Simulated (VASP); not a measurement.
A run of VASP 6.6.1 is set up as follows.

The input INCAR:

```
  PREC = Accurate
  ENCUT = 520
  EDIFF = 1E-6
  ISMEAR = -1
  SIGMA = 0.1
  LREAL = F
  LASPH = T
  NELM = 60
  ALGO = Normal
  ISIF = 2
  LWAVE = F
  LCHARG = F
  GGA = PS
  NBANDS = 24
```

Contents of KPOINTS:

```
Automatic mesh
0
Gamma
  5 5 5
  0.5 0.5 0.5
```

Contents of POSCAR:

```
NaTeO3
1.0
    4.0663690000      0.0000000000      0.0000000000
    0.0000000000      4.0663690000      0.0000000000
    0.0000000000      0.0000000000      4.0663690000
Na Te O
1 1 3
Direct
    0.0000000000      0.0000000000      0.0000000000
    0.5000000000      0.5000000000      0.5000000000
    0.5000000000      0.5000000000      0.0000000000
    0.5000000000      0.0000000000      0.5000000000
    0.0000000000      0.5000000000      0.5000000000
```

Potentials or basis: VASP PAW PBE potentials, release 64 (Na_pv, Te, O).

Command:

```sh
$ cat potpaw_PBE.64/Na_pv/POTCAR potpaw_PBE.64/Te/POTCAR potpaw_PBE.64/O/POTCAR > POTCAR
$ mpirun -np 1 vasp_std > vasp.out
```

Problem. Predict the pressure.

Solution. -3.5 GPa.

Caveat: the PAW data sets were made with another functional, which shifts forces and pressure a little; an odd number of electrons without spin polarisation forces a metal; a magnetic or distorted state may lie lower.

Time and hardware: the PBEsol single point behind this (5 atoms in its input) needed 16 s of wall time on one MPI rank of Intel Xeon Platinum 8259CL (Skylake/Cascade Lake). The host was shared with other jobs.
